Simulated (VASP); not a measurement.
# TiOs: the relaxed cell at several levels, part 3 of 3

Aim: relax TiOs at several levels and hold each cell against experiment. LASPH is on for some levels and off for others; the table marks which. The start is a cell from a database of measured crystal structures.

VASP 6.6.1, plane waves and PAW; the level of theory is named at each step.

Still holding for the runs below: The k-mesh is coarse for a metal.

So far. Step 3 (Relaxation with LDA): It ends at 14.15 Å³/atom, -3.2 % from the start, with 0.10 GPa left. The conventional cell has a = 3.047 Å. Step 4 (Relaxation with PBE): It ends at 14.83 Å³/atom, +1.5 % from the start, with -0.06 GPa left. The conventional cell has a = 3.096 Å.

## Step 5: Relaxation with r2SCAN (continued)

Level of this step: r2SCAN; plane waves and PAW (Os, Ti_sv) (VASP).

Parts of OUTCAR (step 5):

```text
  Total        0.0026446      0.0026446      0.0026446      0.0000000      0.0000000     -0.0000000
  in kB        0.1442725      0.1442725      0.1442725      0.0000000      0.0000000     -0.0000000
  external PRESSURE =       0.1442725 kB  Pullay stress =       0.0000000 kB

 POSITION                                       TOTAL-FORCE (eV/Angst)
 -----------------------------------------------------------------------------------
      0.00000      0.00000      0.00000         0.000000      0.000000      0.000000
      1.54265      1.54265      1.54265        -0.000000      0.000000      0.000000
 -----------------------------------------------------------------------------------
    total drift:                                0.000000      0.000000     -0.000000

  FREE ENERGIE OF THE ION-ELECTRON SYSTEM (eV)
  ---------------------------------------------------
  free  energy   TOTEN  =       -67.6183089126 eV

  energy  without entropy=      -67.6156751975  energy(sigma->0) =      -67.61699206

[... 2 parts as in an earlier step ...]

[... 2 further parts left out ...]
[key lines of the parts left out:]
E-fermi :   9.2019
```

The steps of the relaxation:

| step | energy less that of the first step (eV) | largest force (eV/Å) | pressure (GPa) | volume (Å³) |
| --- | --- | --- | --- | --- |
| 1 | 0.0000 | 0.0000 | 1.43 | 29.22 |
| 2 | 0.0039 | 0.0000 | -3.53 | 29.77 |
| 3 | -0.0007 | 0.0000 | 0.01 | 29.37 |

| conventional cell, symmetrised | before | after | change |
| --- | --- | --- | --- |
| a (Å) | 3.080 | 3.085 | +0.2 % |
| b (Å) | 3.080 | 3.085 | +0.2 % |
| c (Å) | 3.080 | 3.085 | +0.2 % |
| volume (Å³/atom) | 14.61 | 14.68 | +0.5 % |

Final coordinates:

```xyz
2
Lattice="3.0853 0.0000 0.0000 0.0000 3.0853 0.0000 0.0000 0.0000 3.0853" Properties=species:S:1:pos:R:3 pbc="T T T"
Os    0.0000    0.0000    0.0000
Ti    1.5427    1.5427    1.5427
```

It ends at 14.68 Å³/atom, +0.5 % from the start, with 0.01 GPa left. The conventional cell has a = 3.085 Å.

## Step 6: Relaxation with PBEsol + D3(BJ)

This step: PBEsol with D3(BJ); plane waves and PAW (Os, Ti_sv) (VASP 6.6.1).

A dispersion term adds the long-range attraction that semilocal functionals lack. D3 with Becke-Johnson damping keeps a finite attraction at short range.

INCAR reads:

```
SYSTEM = TiOs
PREC = Accurate
ENCUT = 520
EDIFF = 1E-06
NELM = 100
ISMEAR = -1
SIGMA = 0.05
LREAL = .FALSE.
ALGO = Normal
GGA = PS
IVDW = 12
NBANDS = 16
LORBIT = 11
LWAVE = .FALSE.
LCHARG = .FALSE.
KPAR = 2
IBRION = 2
NSW = 60
ISIF = 3
EDIFFG = -0.01
```

POSCAR reads:

```
TiOs
1.0
    3.0800000000      0.0000000000      0.0000000000
    0.0000000000      3.0800000000      0.0000000000
    0.0000000000      0.0000000000      3.0800000000
Os Ti
1 1
Direct
    0.0000000000      0.0000000000      0.0000000000
    0.5000000000      0.5000000000      0.5000000000
```

KPOINTS reads:

```
Automatic mesh
0
Gamma
7 7 7
0 0 0
```

The projector-augmented-wave data sets are Os and Ti_sv (PBE family, release 64).

Run with:

```console
$ mpirun -np 2 vasp_std
```

The log of the run:

```text
[banner, memory and clock lines left out]
running    2 mpi-ranks, on    1 nodes
[...]
[... a notice as in an earlier step ...]

 LDA part: xc-table for (Slater+PW92), standard interpolation
 POSCAR, INCAR and KPOINTS ok, starting setup
[...]
entering main loop
       N       E                     dE             d eps       ncg     rms          rms(c)
[... 14 cycles as in an earlier step ...]
   1 F= -.23338874E+02 E0= -.23337087E+02  d E =-.233389E+02
[... from here on, the cycles between the ionic steps are left out ...]
   2 F= -.23043099E+02 E0= -.23040674E+02  d E =0.295775E+00
   3 F= -.23385387E+02 E0= -.23383113E+02  d E =-.465132E-01
   4 F= -.23385447E+02 E0= -.23383157E+02  d E =-.465728E-01
   5 F= -.23385445E+02 E0= -.23383146E+02  d E =-.465711E-01
   6 F= -.23385436E+02 E0= -.23383153E+02  d E =0.918322E-05
   7 F= -.23385451E+02 E0= -.23383156E+02  d E =-.589305E-05
[...]
reached required accuracy - stopping structural energy minimisation
```

It took 9.2 s on 2 MPI ranks of Intel Xeon 6975P-C (Granite Rapids), shared host; peak memory 0.29 GiB.

From OUTCAR (step 6):

```text
 Edisp (eV)   -1.39489

 Edisp (eV)   -1.39611

  Total      -0.00217    -0.00217    -0.00217    -0.00000    -0.00000    -0.00000
  in kB      -0.12444    -0.12444    -0.12444    -0.00000    -0.00000    -0.00000
  external pressure =       -0.12 kB  Pullay stress =        0.00 kB

 POSITION                                       TOTAL-FORCE (eV/Angst)
 -----------------------------------------------------------------------------------
      0.00000      0.00000      0.00000         0.000000      0.000000      0.000000
      1.51766      1.51766      1.51766        -0.000000     -0.000000      0.000000
 -----------------------------------------------------------------------------------
    total drift:                                0.000000      0.000000     -0.000000

  FREE ENERGIE OF THE ION-ELECTRON SYSTEM (eV)
  ---------------------------------------------------
  free  energy   TOTEN  =       -23.3854508348 eV

  energy  without entropy=      -23.3808617670  energy(sigma->0) =      -23.38315630

[... 2 parts as in an earlier step ...]

[... 2 further parts left out ...]
[key lines of the parts left out:]
E-fermi :   9.8625
```

Dispersion corrections of this kind ignore metallic screening and tend to overbind metals.

It ends at 13.98 Å³/atom, -4.3 % from the start, with -0.01 GPa left. The conventional cell has a = 3.035 Å. Against plain PBEsol, the dispersion term moves a by -0.9 %.

## Step 7: The cells as a table

This step: relaxed cells at several levels; plane waves and PAW (VASP 6.6.1).

Derived from the runs above.

Lengths are those of the conventional cell; cost is the wall time of each run, as given at its step, times its ranks, without the set-up around it; LASPH differs between rows, which moves results and costs too. Results by level, by row:

| level | volume (Å³/atom) | change from the start (%) | a (Å) | cost (core minutes) | LASPH |
| --- | --- | --- | --- | --- | --- |
| PBEsol | 14.38 | -1.5 | 3.064 | 0.18 | off |
| LDA | 14.15 | -3.2 | 3.047 | 0.193 | off |
| PBE | 14.83 | 1.5 | 3.096 | 0.173 | off |
| r2SCAN | 14.68 | 0.5 | 3.085 | 0.667 | on |
| PBEsol + D3(BJ) | 13.98 | -4.3 | 3.035 | 0.307 | off |

## Step 8: Outcome

| Quantity | Value |
| --- | --- |
| volume, PBEsol | 14.38 Å³/atom |
| volume, LDA | 14.15 Å³/atom |
| volume, PBE | 14.83 Å³/atom |
| volume, r2SCAN | 14.68 Å³/atom |
| volume, PBEsol + D3(BJ) | 13.98 Å³/atom |

In words: For TiOs the levels give volumes between 13.98 Å³/atom (PBEsol + D3(BJ)) and 14.83 Å³/atom (PBE), a spread of 6.1 %, while the cost of the finished runs spans a factor of 3.8. Against the volume of the start, a cell from experiment, r2SCAN comes nearest (+0.5 %) and PBEsol + D3(BJ) lies farthest (-4.3 %); thermal expansion is in that cell alone. Within 2 % of it: PBEsol, PBE and r2SCAN. The costs hold the number of ionic steps as well as the price of the functional. Adding D3(BJ) to PBEsol changes the volume by -2.8 % (a by -0.9 %). Pairwise corrections of the D and TS kind ignore the screening in a metal, so they may overbind here. Within 0.02 Å all end in space group Pm-3m; the runs can't lower the symmetry of the start. The k-sampling is coarse for a metal, so the Fermi level, pressures and the shape of the cell carry errors. Spin-orbit coupling is left out. LASPH is on for some levels and off for others, so differences between them are not the functional's alone. Each is a single relaxation on the plane waves of the start cell, so larger changes of volume carry a basis-set error that was not tested here. Zero-point and thermal expansion are not included.

[Lines on the potential files, build, host, timing and source positions are cut from VASP's logs without a mark.]

[Logs are printed without paths, hosts, clocks, repeated set-up lines and the standing remarks that a program may print on its own settings, such as how far it seeks lower states.]

[Hosts, paths, dates, database ids (printed as entryN), source tags and the programs' standing remarks are cut or masked in the printed files.]

[A measured line is paired with the nearest computed mode of its activity, which favours agreement.]

[In band tables of VASP the shares of atoms and orbitals are scaled to a sum of 1 inside the atoms' spheres.]
